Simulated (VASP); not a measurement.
## CdSe (zinc blende): computed properties

Calculation: LDA (Ceperley-Alder, Perdew-Zunger), VASP's LDA PAW potentials (set 64) (plane waves; VASP).

- space group = F-43m (216)
- cell = a = 6.0114 Å, b = 6.0114 Å, c = 6.0114 Å, α = 90.00°, β = 90.00°, γ = 90.00°
- volume per atom = 27.15 Å³/atom
- band gap (over mesh and band path) = 0.43 eV
- smallest direct gap (over mesh and band path) = 0.43 eV
- band-edge character without spin-orbit coupling = direct, Γ to Γ
- band gap with spin-orbit coupling = 0.31 eV
- density = 5.85 g/cm³
- optical Γ-point spectrum without LO–TO splitting = 178 (×3) cm⁻¹ (the transverse value; the longitudinal mode lies higher in this polar crystal)

```yaml
crystal:
  lattice:
    - [0.00000, 3.00571, 3.00571]
    - [3.00571, 0.00000, 3.00571]
    - [3.00571, 3.00571, 0.00000]
  atoms:
    - { symbol: Cd, position: [0.00000, 0.00000, 0.00000] }
    - { symbol: Se, position: [0.25000, 0.25000, 0.25000] }
```

Measured: a 6.077 Å (computed value off by -1.1 %), as given by arXiv:1206.3780. The calculation is for a static lattice, while the measured a holds thermal and zero-point effects, which are part of the difference.

The compound is CdSe in the zinc blende structure, whereas wurtzite is the usual form. It was relaxed first. Symmetry was kept, so distortions that lower it aren't found.
